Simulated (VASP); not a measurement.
# LaAl2Ag3 (P6/mmm) in VASP: notebook

LaAl2Ag3 is run at these levels: r2SCAN; tasks: single point.

Program: VASP 6.6.1. These are calculated values, not measurements. Logs are shortened: lines on timing, memory, paths and dates and some standing lists are left out, and cuts for length are marked.

## 1. The cell of the first run

Symmetry: P6/mmm, No. 191, hexagonal system. The conventional cell has a = 5.780 Å, b = 5.780 Å, c = 4.205 Å, α = 90.00°, β = 90.00°, γ = 120.00°. La (site symmetry 6/mmm) has 6 Al at 3.34 Å and 12 Ag at 3.57 Å and 2 La at 4.20 Å within 4.4 Å. Within 3.5 Å of Al (site symmetry -6m2) lie 6 Ag at 2.68 Å and 3 La at 3.34 Å and 3 Al at 3.34 Å. Ag (site symmetry mmm) has 4 Al at 2.68 Å and 4 Ag at 2.89 Å and 4 La at 3.57 Å within 3.6 Å.

## 2. Single point, r2SCAN

POSCAR

```
LaAl2Ag3
1.0
    5.7799119125      0.0000000029      0.0000000000
   -2.8899559587      5.0055505464      0.0000000000
    0.0000000000      0.0000000000      4.2045318100
La Al Ag
1 2 3
Direct
    0.0000000000      0.0000000000      0.0000000000
    0.3333333333      0.6666666667      0.0000000000
    0.6666666667      0.3333333333      0.0000000000
    0.5000000000      0.0000000000      0.5000000000
    0.5000000000      0.5000000000      0.5000000000
    0.0000000000      0.5000000000      0.5000000000
```

INCAR.step1

```
PREC = Accurate
ENCUT = 520
ISMEAR = -1
SIGMA = 0.1
LREAL = F
LASPH = T
NELM = 100
NBANDS = 34
GGA = PE
ALGO = Normal
EDIFF = 1E-4
LWAVE = T
LCHARG = F
```

INCAR.step2

```
PREC = Accurate
ENCUT = 520
EDIFF = 1E-6
ISMEAR = -1
SIGMA = 0.1
LREAL = F
LASPH = T
NELM = 100
ALGO = Normal
ISIF = 2
LWAVE = F
LCHARG = F
METAGGA = R2SCAN
LMIXTAU = T
NBANDS = 34
ISTART = 1
```

KPOINTS

```
regular mesh
0
Gamma
  7 7 8
```

Potentials or basis: VASP PAW PBE potentials, release 64 (La, Al, Ag).

On the command line:

```sh
cat potpaw_PBE.64/La/POTCAR potpaw_PBE.64/Al/POTCAR potpaw_PBE.64/Ag/POTCAR > POTCAR
cp INCAR.step1 INCAR
mpirun -np 1 vasp_std > vasp.out
cp INCAR.step2 INCAR
mpirun -np 1 vasp_std > vasp.out
```

OUTCAR:

```text
PREC = Accurate
   ENCUT = 520
   EDIFF = 1E-6
   ISMEAR = -1
   LREAL = F
   LASPH = T
   NELM = 100
   ISIF = 2
   METAGGA = R2SCAN
   ISTART = 1

 ion  position               nearest neighbor table
   1  0.000  0.000  0.000-   2 3.34   3 3.34   2 3.34   3 3.34   3 3.34   2 3.34   6 3.57   6 3.57
                             6 3.57   6 3.57   4 3.57   4 3.57   4 3.57   4 3.57   5 3.57   5 3.57
   2  0.333  0.667  0.000-   4 2.68   4 2.68   6 2.68   6 2.68   5 2.68   5 2.68   1 3.34   3 3.34
                             3 3.34   1 3.34   1 3.34   3 3.34
   3  0.667  0.333  0.000-   4 2.68   4 2.68   6 2.68   6 2.68   5 2.68   5 2.68   1 3.34   2 3.34
                             2 3.34   1 3.34   1 3.34   2 3.34
   4  0.500  0.000  0.500-   2 2.68   3 2.68   2 2.68   3 2.68   5 2.89   5 2.89   6 2.89   6 2.89
                             1 3.57   1 3.57   1 3.57   1 3.57
   5  0.500  0.500  0.500-   2 2.68   3 2.68   2 2.68   3 2.68   4 2.89   4 2.89   6 2.89   6 2.89
                             1 3.57   1 3.57   1 3.57   1 3.57
   6  0.000  0.500  0.500-   2 2.68   3 2.68   2 2.68   3 2.68   5 2.89   5 2.89   4 2.89   4 2.89
                             1 3.57   1 3.57   1 3.57   1 3.57

  LATTYP: Found a hexagonal cell.
 ALAT       =     5.7799119125
 C/A-ratio  =     0.7274387350

  Lattice vectors:

 A1 = (   5.7799119125,   0.0000000029,   0.0000000000)
 A2 = (  -2.8899559587,   5.0055505464,   0.0000000000)
 A3 = (   0.0000000000,   0.0000000000,   4.2045318100)

Analysis of symmetry for initial positions (statically):
=====================================================================
 Subroutine PRICEL returns:
 Original cell was already a primitive cell.

 Routine SETGRP: Setting up the symmetry group for a
 hexagonal supercell.

 Subroutine GETGRP returns: Found 24 space group operations
 (whereof 24 operations were pure point group operations)
 out of a pool of 24 trial point group operations.

The static configuration has the point symmetry D_6h.

Analysis of symmetry for dynamics (positions and initial velocities):
=====================================================================
 Subroutine PRICEL returns:
 Original cell was already a primitive cell.

 Routine SETGRP: Setting up the symmetry group for a
 hexagonal supercell.

 Subroutine GETGRP returns: Found 24 space group operations
 (whereof 24 operations were pure point group operations)
 out of a pool of 24 trial point group operations.

The dynamic configuration has the point symmetry D_6h.

 Subroutine INISYM returns: Found 24 space group operations
 (whereof 24 operations are pure point group operations),
 and found     1 'primitive' translations

----------------------------------------------------------------------------------------

                                     Primitive cell

  volume of cell :     121.6440

  direct lattice vectors                    reciprocal lattice vectors
     5.779911913  0.000000003  0.000000000     0.173013017  0.099889112  0.000000000
    -2.889955959  5.005550546  0.000000000    -0.000000000  0.199778224  0.000000000
     0.000000000  0.000000000  4.204531810     0.000000000  0.000000000  0.237838610

  length of vectors
     5.779911913  5.779911912  4.204531810     0.199778224  0.199778224  0.237838610

  position of ions in fractional coordinates (direct lattice)
     0.000000000  0.000000000  0.000000000
     0.333333333  0.666666667  0.000000000
     0.666666667  0.333333333  0.000000000
     0.500000000  0.000000000  0.500000000
     0.500000000  0.500000000  0.500000000
     0.000000000  0.500000000  0.500000000

  ion indices of the primitive-cell ions
   primitive index   ion index
                 1           1
                 2           2
                 3           3
                 4           4
                 5           5
                 6           6

----------------------------------------------------------------------------------------

 KPOINTS: regular mesh

Automatic generation of k-mesh.
 Grid dimensions read from file:
 generate k-points for:    7    7    8

 Generating k-lattice:

  Cartesian coordinates                     Fractional coordinates (reciprocal lattice)
     0.024716145  0.014269873  0.000000000     0.142857143  0.000000000  0.000000000
    -0.000000000  0.028539746  0.000000000     0.000000000  0.142857143  0.000000000
     0.000000000  0.000000000  0.029729826     0.000000000  0.000000000  0.125000000

  Length of vectors
     0.028539746  0.028539746  0.029729826

  Shift w.r.t. Gamma in fractional coordinates (k-lattice)
     0.000000000  0.000000000  0.000000000

 Subroutine IBZKPT returns following result:
 ===========================================

 Found     40 irreducible k-points:

 Following reciprocal coordinates:
            Coordinates               Weight
  0.000000  0.000000  0.000000      1.000000
  0.142857  0.000000  0.000000      6.000000
  0.285714 -0.000000  0.000000      6.000000
  0.428571  0.000000  0.000000      6.000000
  0.142857  0.142857  0.000000      6.000000
  0.285714  0.142857  0.000000     12.000000
[... 16 lines left out ...]
  0.428571  0.142857  0.250000     12.000000
  0.285714  0.285714  0.250000     12.000000
 [... further k-points ...]
   k-points           NKPTS =     40   k-points in BZ     NKDIM =     40   number of bands    NBANDS=     34
   number of dos      NEDOS =    301   number of ions     NIONS =      6
   total plane-waves  NPLWV =  73728
   dimension x,y,z NGX =    48 NGY =   48 NGZ =   32
   dimension x,y,z NGXF=    96 NGYF=   96 NGZF=   64
   ions per type =               1   2   3
   NGX,Y,Z   is equivalent  to a cutoff of  13.81, 13.81, 12.65 a.u.
   NGXF,Y,Z  is equivalent  to a cutoff of  27.61, 27.61, 25.31 a.u.
 SYSTEM =  unknown system
   PREC   = accura    normal or accurate (medium, high low for compatibility)
   ISTART =      1    job   : 0-new  1-cont  2-samecut
   ICHARG =      0    charge: 1-file 2-atom 10-const
   ISPIN  =      1    spin polarized calculation?
   LNONCOLLINEAR =      F non collinear calculations
   LSORBIT =      F    spin-orbit coupling
   LASPH  =      T    aspherical Exc in radial PAW
   ENCUT  =  520.0 eV  38.22 Ry    6.18 a.u.  10.75 10.75  7.82*2*pi/ulx,y,z
   NELM   =    100;   NELMIN=  2; NELMDL=  0     # of ELM steps
   EDIFF  = 0.1E-05   stopping-criterion for ELM
   LREAL  =      F    real-space projection
   EDIFFG = 0.1E-04   stopping-criterion for IOM
   NSW    =      0    number of steps for IOM
   IBRION =     -1    ionic relax: 0-MD 1-quasi-New 2-CG
   NFREE  =      0    steps in history (QN), initial steepest desc. (CG)
   ISIF   =      2    stress and relaxation
   ISYM   =      2    0-nonsym 1-usesym 2-fastsym
   POTIM  = 0.5000    time-step for ionic-motion
   TEBEG  =    0.0;   TEEND  =   0.0 temperature during run
   PSTRESS=    0.0 pullay stress
   NELECT =      50.0000    total number of electrons
   NUPDOWN=      -1.0000    fix difference up-down
   EMIN   =  10.00;   EMAX   =-10.00  energy-range for DOS
   EFERMI =   0.00;   METHOD = LEGACY
   ISMEAR =    -1;   SIGMA  =   0.10  broadening in eV -4-tet -1-fermi 0-gaus
   EFERMI_NEDOS =   21; number of points for ismear=-14 and -15
   IALGO  =     38    algorithm
   IMIX   =      4    mixing-type and parameters
     AMIX     =   0.40;   BMIX     =  1.00
     AMIX_MAG =   1.60;   BMIX_MAG =  1.00
  volume/ion in A,a.u.               =      20.27       136.82
  Fermi-wavevector in a.u.,A,eV,Ry     =   1.217217  2.300206 20.158619  1.481617
  Thomas-Fermi vector in A             =   2.352545
   LORBIT       =      0    0 simple, 1 ext, 2 COOP (PROOUT), +10 PAW based schemes
   METAGGA = R2SCAN    functional components
   LHFCALC =     F    Hartree Fock is set to
   AEXX    =    0.0000 exact exchange contribution
   IVDW    =     0    specifies the selected vdW correction
   LEPSILON=     F    determine dielectric tensor
   LRPA    =     F    only Hartree local field effects (RPA)
 non-spin polarized calculation
  energy-cutoff  :      520.00
  volume of cell :      121.64
 maximum number of plane-waves:      3302
 NGX is ok and might be reduce to    48
   NGX = 21   NGY = 21   NGZ = 15

 number of electron      50.0000002 magnetization

 Free energy of the ion-electron system (eV)
  ---------------------------------------------------
  ext. energy  EPLUGINS =         0.00000000
  ---------------------------------------------------
  free energy    TOTEN  =      -109.04841693 eV

  energy without entropy =     -108.95300878  energy(sigma->0) =     -109.00071285

 E-fermi :   8.2298     XC(G=0): -11.6164

 val. band max:        8.1693092469   @ k =   0.2857   0.2857   0.0000
 cond. band min:       8.2307510629   @ k =   0.0000   0.0000   0.0000
 fundamental gap:      0.0614418159
 Fermi energy:         8.2297907564

 k-point     1 :       0.0000    0.0000    0.0000
  band No.  band energies     occupation
      1     -26.0190      2.00000
      2      -9.3220      2.00000
      3      -9.3220      2.00000
      4      -9.1494      2.00000
      5      -1.0154      2.00000
      6       1.3923      2.00000
[... 26 lines left out ...]
     33      10.3565      0.00000
     34      10.5143      0.00000

 k-point     2 :       0.1429    0.0000    0.0000
  band No.  band energies     occupation
      1     -26.0188      2.00000
      2      -9.3321      2.00000
      3      -9.3245      2.00000
      4      -9.1499      2.00000
      5      -0.8736      2.00000
      6       1.4464      2.00000
[... 26 lines left out ...]
     33      10.3711      0.00000
     34      10.4826      0.00000
[... 775 lines left out ...]
     33      10.3302      0.00000
     34      10.4474      0.00000

 k-point    24 :       0.2857    0.2857    0.2500
  band No.  band energies     occupation
      1     -26.0103      2.00000
      2      -9.3420      2.00000
      3      -9.3315      2.00000
      4      -9.2818      2.00000
      5       0.6911      2.00000
      6       0.9203      2.00000
[... 26 lines left out ...]
     33      10.3557      0.00000
     34      10.4114      0.00000

 [... further k-points ...]

------------------------ aborting loop because EDIFF is reached ----------------------------------------

  FORCE on cell =-STRESS in cart. coord.  units (eV):
  Direction    XX          YY          ZZ          XY          YZ          ZX
  --------------------------------------------------------------------------------------
  -------------------------------------------------------------------------------------
  Total       -0.2094554     -0.2094554      0.0870796     -0.0000000      0.0000000      0.0000000
  in kB       -2.7587444     -2.7587444      1.1469287     -0.0000000      0.0000000      0.0000000
  external PRESSURE =      -1.4568533 kB  Pullay stress =       0.0000000 kB

 VOLUME and BASIS-vectors are now :
 -----------------------------------------------------------------------------
  energy-cutoff  :      520.00
  volume of cell :      121.64
      direct lattice vectors                 reciprocal lattice vectors
     5.779911913  0.000000003  0.000000000     0.173013017  0.099889112  0.000000000
    -2.889955959  5.005550546  0.000000000    -0.000000000  0.199778224  0.000000000
     0.000000000  0.000000000  4.204531810     0.000000000  0.000000000  0.237838610

 POSITION                                       TOTAL-FORCE (eV/Angst)
 -----------------------------------------------------------------------------------
      0.00000      0.00000      0.00000         0.000000      0.000000      0.000000
     -0.00000      3.33703      0.00000        -0.000000     -0.000000      0.000000
      2.88996      1.66852      0.00000        -0.000000      0.000000      0.000000
      2.88996      0.00000      2.10227         0.000000      0.000000      0.000000
      1.44498      2.50278      2.10227         0.000000      0.000000      0.000000
     -1.44498      2.50278      2.10227         0.000000      0.000000      0.000000
 -----------------------------------------------------------------------------------
    total drift:                               -0.000000     -0.000000     -0.000000

  FREE ENERGIE OF THE ION-ELECTRON SYSTEM (eV)
  ---------------------------------------------------
  free  energy   TOTEN  =      -109.0484169286 eV

  energy  without entropy=     -108.9530087760  energy(sigma->0) =     -109.00071285
```

Run time: 22 min. Hardware: 1 thread of Intel Xeon 8259CL, shared host; peak memory 0.41 GiB.

What came out:

* Free energy: -109.0484 eV
* Pressure: -0.1 GPa
* Band gap on the k mesh: zero (bands 25 and 26 overlap by 1.05 eV)

Caveat: the PAW data sets were made with another functional, which shifts forces and pressure a little; spin-orbit coupling is left out, which moves the levels of the heavy elements.

## 3. Single point, r2SCAN

This run uses another cell than the first one, of 20.68 Å³/atom.

Edit POSCAR of step 2 so:

```diff
@@ -2,5 +2,5 @@
 1.0
-    5.7799119125      0.0000000029      0.0000000000
-   -2.8899559587      5.0055505464      0.0000000000
-    0.0000000000      0.0000000000      4.2045318100
+    5.8181905871     -0.0000000029      0.0000000000
+   -2.9090952911      5.0387008539      0.0000000000
+    0.0000000000      0.0000000000      4.2323772000
 La Al Ag
```

Edit INCAR.step1 of step 2 so:

```diff
@@ -6,3 +6,3 @@
 LASPH = T
-NELM = 100
+NELM = 80
 NBANDS = 34
```

Edit INCAR.step2 of step 2 so:

```diff
@@ -7,3 +7,3 @@
 LASPH = T
-NELM = 100
+NELM = 80
 ALGO = Normal
```

KPOINTS

```
Automatic mesh
0
Gamma
  7 7 8
```

Potentials or basis: VASP PAW PBE potentials, release 64 (La, Al, Ag).

On the command line:

```sh
cat potpaw_PBE.64/La/POTCAR potpaw_PBE.64/Al/POTCAR potpaw_PBE.64/Ag/POTCAR > POTCAR
cp INCAR.step1 INCAR
mpirun -np 1 vasp_std > vasp.out
cp INCAR.step2 INCAR
mpirun -np 1 vasp_std > vasp.out
```

Run time: 18 min. Hardware: 1 thread of Intel Xeon 8259CL, shared host; peak memory 0.41 GiB.

It converged, with:

```
Free energy            : -109.0336 eV
Pressure               : -1.8 GPa
Band gap on the k mesh : zero (bands 25 and 26 overlap by 1.01 eV)
```

Stress tensor (GPa, compression positive):
```
-1.88  0.00  0.00
 0.00 -1.88  0.00
 0.00  0.00 -1.69
```

Levels at points of the mesh, in eV from the Fermi level:
```csv
k point,band 23,band 24,band 25,band 26,band 27,band 28
"(0.00, 0.00, 0.00)",-1.42,-0.61,-0.01,-0.01,0.28,1.80
"(0.00, 0.00, 0.50)",-2.48,-1.63,-0.69,-0.69,0.45,1.45
```

Caveat: the PAW data sets were made with another functional, which shifts forces and pressure a little; spin-orbit coupling is left out, which moves the levels of the heavy elements.

## 4. Single point, r2SCAN

This run uses another cell than the first one, of 21.08 Å³/atom.

Edit POSCAR of step 3 so:

```diff
@@ -2,5 +2,5 @@
 1.0
-    5.8181905871     -0.0000000029      0.0000000000
-   -2.9090952911      5.0387008539      0.0000000000
-    0.0000000000      0.0000000000      4.2323772000
+    5.8559721094     -0.0000000029      0.0000000000
+   -2.9279860522      5.0714206120      0.0000000000
+    0.0000000000      0.0000000000      4.2598609400
 La Al Ag
```

INCAR.step1

```
  PREC = Accurate
  ENCUT = 520
  ISMEAR = -1
  SIGMA = 0.1
  LREAL = False
  LASPH = True
  NELM = 80
  NBANDS = 34
  GGA = PE
  ALGO = Normal
  EDIFF = 1E-4
  LWAVE = True
  LCHARG = False
```

INCAR.step2

```
  PREC = Accurate
  ENCUT = 520
  EDIFF = 1E-7
  ISMEAR = -1
  SIGMA = 0.1
  LREAL = False
  LASPH = True
  NELM = 80
  ALGO = Normal
  ISIF = 2
  LWAVE = False
  LCHARG = False
  METAGGA = R2SCAN
  LMIXTAU = True
  NBANDS = 34
  ISTART = 1
```

KPOINTS

```
regular mesh
0
Gamma
  7 7 8
```

On the command line:

```sh
cat potpaw_PBE.64/La/POTCAR potpaw_PBE.64/Al/POTCAR potpaw_PBE.64/Ag/POTCAR > POTCAR
cp INCAR.step1 INCAR
mpirun -np 1 vasp_std > vasp.out
cp INCAR.step2 INCAR
mpirun -np 1 vasp_std > vasp.out
```

It took 27 min on 1 thread of Intel Xeon 8259CL, shared host; peak memory 0.42 GiB.

It converged, with:

```yaml
Free_energy: -108.9949 eV
Pressure: -3.3 GPa
Band_gap_on_the_k_mesh: zero (bands 25 and 26 overlap by 0.97 eV)
```

Levels at points of the mesh, in eV from the Fermi level:
```
           k point  band 22  band 23  band 24  band 25  band 26  band 27  band 28  band 29
(0.00, 0.00, 0.00)    -1.43    -1.43    -0.59    -0.01    -0.01     0.27     1.74     1.74
(0.00, 0.00, 0.50)    -2.42    -2.42    -1.58    -0.65    -0.65     0.37     1.40     1.40
```

Caveat: the cell stands under tension; the PAW data sets were made with another functional, which shifts forces and pressure a little; spin-orbit coupling is left out, which moves the levels of the heavy elements.

## 5. Summary

```csv
cell,gap on the mesh (eV),pressure (GPa)
"a = 5.780, b = 5.780, c = 4.205 Å, angles 90.0, 90.0, 120.0°, 6 atoms",none,-0.1
"a = 5.818, b = 5.818, c = 4.232 Å, angles 90.0, 90.0, 120.0°, 6 atoms",none,-1.8
"a = 5.856, b = 5.856, c = 4.260 Å, angles 90.0, 90.0, 120.0°, 6 atoms",none,-3.3
```

Alike in all rows: task single point; level r2SCAN; potentials or basis VASP PAW PBE potentials, release 64 (La, Al, Ag); no spin polarisation; k mesh 7 × 7 × 8; cutoff (eV) 520; smearing fermi-dirac 0.1 eV.

Caveats: the PAW data sets were made with another functional, which shifts forces and pressure a little; spin-orbit coupling is left out, which moves the levels of the heavy elements; the cell stands under tension (at least some runs).

Total energies depend on the potentials used, so only differences within one code and one set of settings carry meaning.
